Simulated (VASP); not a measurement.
# Hg3AsS4Cl (P6_3mc) in VASP: electric field gradients with PBE

Aim: the electric field gradients of Hg3AsS4Cl with PBE.

Everything below comes from runs of VASP 6.6.1. Logs are shortened: lines on timing, memory, paths and dates and some standing lists are left out, and cuts for length are marked.

## 1. The crystal as given

It takes space group P6_3mc (No. 186, hexagonal). Conventional cell: a = 7.431 Å, b = 7.431 Å, c = 9.003 Å, α = 90.00°, β = 90.00°, γ = 120.00°. Hg (site symmetry m) is surrounded by 3 S at 2.44 to 2.51 Å. Around As (site symmetry 3m) lie 3 S at 2.27 Å. Around S (site symmetry m) lie 1 As at 2.27 Å and 2 Hg at 2.51 Å. S (site symmetry 3m) is surrounded by 3 Hg at 2.44 Å. Around Cl (site symmetry 3m) lie 6 Hg at 2.95 to 3.28 Å.

## 2. Electric field gradients, PBE

The input, INCAR:

```
SYSTEM = Hg3AsS4Cl
ALGO = Fast
EDIFF = 1E-8
ENCUT = 520
GGA = PE
ISIF = 2
ISMEAR = -1
LASPH = .TRUE.
LCHARG = .FALSE.
LEFG = .TRUE.
LREAL = Auto
LWAVE = .FALSE.
NBANDS = 87
NELM = 100
PREC = Accurate
SIGMA = 0.02
```

The input, KPOINTS:

```
k-points
0
G
  5 5 3
  0 0 0
```

The input, POSCAR:

```
Hg3AsS4Cl
1.0
    7.4310000000      0.0000000000      0.0000000000
   -3.7155000000      6.4354347755      0.0000000000
    0.0000000000      0.0000000000      9.0030000000
Hg As S Cl
6 2 8 2
Direct
    0.4958950000      0.9917900000      0.2473000000
    0.5041050000      0.4958950000      0.7473000000
    0.0082100000      0.5041050000      0.2473000000
    0.5041050000      0.0082100000      0.7473000000
    0.4958950000      0.5041050000      0.2473000000
    0.9917900000      0.4958950000      0.7473000000
    0.0000000000      0.0000000000      0.2246000000
    0.0000000000      0.0000000000      0.7246000000
    0.2972000000      0.1486000000      0.3614000000
    0.1486000000      0.2972000000      0.8614000000
    0.8514000000      0.1486000000      0.3614000000
    0.7028000000      0.8514000000      0.8614000000
    0.8514000000      0.7028000000      0.3614000000
    0.1486000000      0.8514000000      0.8614000000
    0.3333333333      0.6666666667      0.1086000000
    0.6666666667      0.3333333333      0.6086000000
    0.6666666667      0.3333333333      0.0280000000
    0.3333333333      0.6666666667      0.5280000000
```

Potentials or basis: VASP PAW PBE potentials, release 64 (Hg, As, S, Cl).

Run with:

```
$ cat potpaw_PBE.64/Hg/POTCAR potpaw_PBE.64/As/POTCAR potpaw_PBE.64/S/POTCAR potpaw_PBE.64/Cl/POTCAR > POTCAR
$ mpirun -np 1 vasp_std > vasp.out
```

OUTCAR:

```text
SYSTEM = Hg3AsS4Cl
   EDIFF = 1E-8
   ENCUT = 520
   GGA = PE
   ISIF = 2
   ISMEAR = -1
   LASPH = .TRUE.
   LREAL = Auto
   NELM = 100
   PREC = Accurate

 ion  position               nearest neighbor table
   1  0.496  0.992  0.247-  15 2.44  11 2.51   9 2.51  17 2.95   3 3.62   5 3.62   3 3.81   5 3.81

   2  0.504  0.496  0.747-  16 2.44  12 2.51  10 2.51  18 2.95   4 3.62   6 3.62   4 3.81   6 3.81

   3  0.008  0.504  0.247-  15 2.44  11 2.51  13 2.51  17 2.95   1 3.62   5 3.62   1 3.81   5 3.81
[... 7 lines left out ...]
   7  0.000  0.000  0.225-  13 2.27   9 2.27  11 2.27
   8  0.000  0.000  0.725-  10 2.27  12 2.27  14 2.27
   9  0.297  0.149  0.361-   7 2.27   5 2.51   1 2.51
  10  0.149  0.297  0.861-   8 2.27   6 2.51   2 2.51
  11  0.851  0.149  0.361-   7 2.27   3 2.51   1 2.51
  12  0.703  0.851  0.861-   8 2.27   2 2.51   4 2.51
  13  0.851  0.703  0.361-   7 2.27   5 2.51   3 2.51
  14  0.149  0.851  0.861-   8 2.27   6 2.51   4 2.51
  15  0.333  0.667  0.109-   1 2.44   3 2.44   5 2.44
  16  0.667  0.333  0.609-   4 2.44   6 2.44   2 2.44
  17  0.667  0.333  0.028-   1 2.95   3 2.95   5 2.95
  18  0.333  0.667  0.528-   4 2.95   6 2.95   2 2.95

  LATTYP: Found a hexagonal cell.
 ALAT       =     7.4310000000
 C/A-ratio  =     1.2115462253

  Lattice vectors:

 A1 = (   7.4310000000,   0.0000000000,   0.0000000000)
 A2 = (  -3.7155000000,   6.4354347755,   0.0000000000)
 A3 = (   0.0000000000,   0.0000000000,   9.0030000000)

Analysis of symmetry for initial positions (statically):
=====================================================================
 Subroutine PRICEL returns:
 Original cell was already a primitive cell.

 Routine SETGRP: Setting up the symmetry group for a
 hexagonal supercell.

 Subroutine GETGRP returns: Found 12 space group operations
 (whereof  6 operations were pure point group operations)
 out of a pool of 24 trial point group operations.

The static configuration has the point symmetry C_3v.
 The point group associated with its full space group is C_6v.

Analysis of symmetry for dynamics (positions and initial velocities):
=====================================================================
 Subroutine PRICEL returns:
 Original cell was already a primitive cell.

 Routine SETGRP: Setting up the symmetry group for a
 hexagonal supercell.
[... 1052 lines left out ...]

  FORCE on cell =-STRESS in cart. coord.  units (eV):
  Direction    XX          YY          ZZ          XY          YZ          ZX
  --------------------------------------------------------------------------------------
  -------------------------------------------------------------------------------------
  Total       12.2233696     12.2233696      9.3896871     -0.0000000      0.0000000     -0.0000000
  in kB       45.4871912     45.4871912     34.9421237     -0.0000000      0.0000000     -0.0000000
  external PRESSURE =      41.9721687 kB  Pullay stress =       0.0000000 kB

 VOLUME and BASIS-vectors are now :
 -----------------------------------------------------------------------------
  energy-cutoff  :      520.00
  volume of cell :      430.54
      direct lattice vectors                 reciprocal lattice vectors
     7.431000000  0.000000000  0.000000000     0.134571390  0.077694828  0.000000000
    -3.715500000  6.435434776  0.000000000     0.000000000  0.155389657  0.000000000
     0.000000000  0.000000000  9.003000000     0.000000000  0.000000000  0.111074086

 POSITION                                       TOTAL-FORCE (eV/Angst)
 -----------------------------------------------------------------------------------
     -0.00000      6.38260      2.22644        -0.000000      0.108626     -0.016648
      1.90351      3.19130      6.72794        -0.094073      0.054313     -0.016648
     -1.81199      3.24413      2.22644        -0.094073     -0.054313     -0.016648
      3.71550      0.05283      6.72794        -0.000000     -0.108626     -0.016648
      1.81199      3.24413      2.22644         0.094073     -0.054313     -0.016648
      5.52749      3.19130      6.72794         0.094073      0.054313     -0.016648
[... 10 lines left out ...]
      3.71550      2.14514      0.25208        -0.000000      0.000000     -0.000156
     -0.00000      4.29029      4.75358        -0.000000      0.000000     -0.000156
 -----------------------------------------------------------------------------------
    total drift:                               -0.000000     -0.000000      0.016187

  FREE ENERGIE OF THE ION-ELECTRON SYSTEM (eV)
  ---------------------------------------------------
  free  energy   TOTEN  =       -50.6757722882 eV

  energy  without entropy=      -50.6757722882  energy(sigma->0) =      -50.67577229

 Electric field gradients (V/A^2)
---------------------------------------------------------------------
 ion       V_xx      V_yy      V_zz      V_xy      V_xz      V_yz
---------------------------------------------------------------------
   1    -150.199   -78.432   228.631    -0.000     0.000  -369.041
   2     -96.374  -132.257   228.631   -31.076   319.599  -184.520
   3     -96.374  -132.258   228.631    31.076   319.599   184.520
   4    -150.199   -78.432   228.631    -0.000    -0.000   369.041
   5     -96.374  -132.257   228.631   -31.076  -319.599   184.520
   6     -96.374  -132.258   228.631    31.076  -319.599  -184.520
[... 10 lines left out ...]
  17      -4.756    -4.756     9.512    -0.000    -0.000     0.000
  18      -4.756    -4.756     9.512    -0.000     0.000    -0.000
---------------------------------------------------------------------

 Electric field gradients after diagonalization (V/A^2)
 (convention: |V_zz| > |V_xx| > |V_yy|)
----------------------------------------------------------------------
 ion       V_xx      V_yy      V_zz     asymmetry (V_yy - V_xx)/ V_zz
----------------------------------------------------------------------
   1    -324.604  -150.199   474.803       0.367
   2    -324.604  -150.199   474.803       0.367
   3    -324.604  -150.199   474.803       0.367
   4    -324.604  -150.199   474.803       0.367
   5    -324.604  -150.199   474.803       0.367
   6    -324.604  -150.199   474.803       0.367
[... 10 lines left out ...]
  17      -4.756    -4.756     9.512       0.000
  18      -4.756    -4.756     9.512       0.000
----------------------------------------------------------------------

           NMR quadrupolar parameters

 Cq : quadrupolar parameter    Cq=e*Q*V_zz/h
 eta: asymmetry parameters     (V_yy - V_xx)/ V_zz
 Q  : nuclear electric quadrupole moment in mb (millibarn)
----------------------------------------------------------------------
 ion       Cq(MHz)       eta       Q (mb)
----------------------------------------------------------------------
   1       1.148       0.367       1.000
   2       1.148       0.367       1.000
   3       1.148       0.367       1.000
   4       1.148       0.367       1.000
   5       1.148       0.367       1.000
   6       1.148       0.367       1.000
[... 10 lines left out ...]
  17       0.023       0.000       1.000
  18       0.023       0.000       1.000
----------------------------------------------------------------------
```

stdout:

```text
POSCAR found type information on POSCAR HgAsS Cl
 POSCAR found :  4 types and      18 ions
 scaLAPACK will be used
 LDA part: xc-table for (Slater+PW92), standard interpolation
 POSCAR, INCAR and KPOINTS ok, starting setup
 FFT: planning ... GRIDC
 FFT: planning ... GRID_SOFT
 FFT: planning ... GRID
 WAVECAR not read
 entering main loop
ion   1

ion   2
     0.0000680    -0.0802465    -2.2759131     1.9722175     3.9419971     0.0463304
     0.0000937    -0.0802465    -2.2759130     1.9722175     3.9419970     0.0463304
     0.0001290    -0.0802465    -2.2759130     1.9722174     3.9419969     0.0463304
     0.0001777    -0.0802465    -2.2759129     1.9722173     3.9419967     0.0463304

     0.0000680    28.4396093   168.6452498  -180.9776667  -292.1021411   -16.4196161
     0.0000937    28.4158867   168.4584677  -180.7885291  -291.7786250   -16.4059198
     0.0001290    28.3797199   168.1722076  -180.4986721  -291.2828080   -16.3850389
     0.0001777    28.3248187   167.7354076  -180.0564030  -290.5262482   -16.3533417

ion   3
     0.0000680     0.0802465     2.2759131     1.9722175     3.9419971     0.0463304
     0.0000937     0.0802465     2.2759130     1.9722175     3.9419970     0.0463304
     0.0001290     0.0802465     2.2759130     1.9722174     3.9419969     0.0463304
     0.0001777     0.0802465     2.2759129     1.9722173     3.9419967     0.0463304
[... 77 lines left out ...]
     0.0000369    31.5244624    27.9307204    44.4664566   -48.3774268   -18.2006569
     0.0000508    31.5244072    27.9306716    44.4663789   -48.3773423   -18.2006250
     0.0000700    31.5243155    27.9305905    44.4662496   -48.3772019   -18.2005720
     0.0000964    31.5241642    27.9304569    44.4660366   -48.3769704   -18.2004847

ion  15

ion  16

ion  17

ion  18
```

Run time: 11 min. Hardware: 1 thread of Intel Xeon Platinum 8488C (Sapphire Rapids), shared host; peak memory 0.63 GiB.

Results:

| Item | Value |
| --- | --- |
| Free energy | -50.6758 eV |
| Pressure | 4.2 GPa |
| Largest force | 0.570 eV/Å |
| Band gap on the k mesh | 1.53 eV, indirect (least direct gap 1.92 eV) |

Forces in eV/Å, atoms in the order of the input:
```
Hg   0.000  0.109 -0.017
Hg  -0.094  0.054 -0.017
Hg  -0.094 -0.054 -0.017
Hg   0.000 -0.109 -0.017
Hg   0.094 -0.054 -0.017
Hg   0.094  0.054 -0.017
As   0.000  0.000 -0.460
As   0.000  0.000 -0.460
S    0.003  0.002  0.360
S    0.000  0.004  0.360
S   -0.003  0.002  0.360
S   -0.003 -0.002  0.360
S    0.000 -0.004  0.360
S    0.003 -0.002  0.360
S    0.000  0.000 -0.570
S    0.000  0.000 -0.570
Cl   0.000  0.000  0.000
Cl   0.000  0.000  0.000
```

Electric field gradients, principal values (V/Å²):
```tsv
atom	Vxx	Vyy	Vzz
1 Hg	-150.199	-324.604	474.803
2 Hg	-150.199	-324.604	474.803
3 Hg	-150.199	-324.604	474.803
4 Hg	-150.199	-324.604	474.803
5 Hg	-150.199	-324.604	474.803
6 Hg	-150.199	-324.604	474.803
7 As	74.500	74.501	-149.001
8 As	74.500	74.501	-149.001
9 S	-11.947	-80.683	92.629
10 S	-11.947	-80.683	92.629
11 S	-11.946	-80.683	92.629
12 S	-11.947	-80.683	92.629
13 S	-11.947	-80.683	92.629
14 S	-11.946	-80.683	92.629
15 S	21.327	21.327	-42.654
16 S	21.327	21.327	-42.654
17 Cl	-4.756	-4.756	9.512
18 Cl	-4.756	-4.756	9.512
```

Caveat: spin-orbit coupling is left out, which moves the levels of the heavy elements; an odd mesh through Γ misses points on the zone boundary, where band edges often lie.
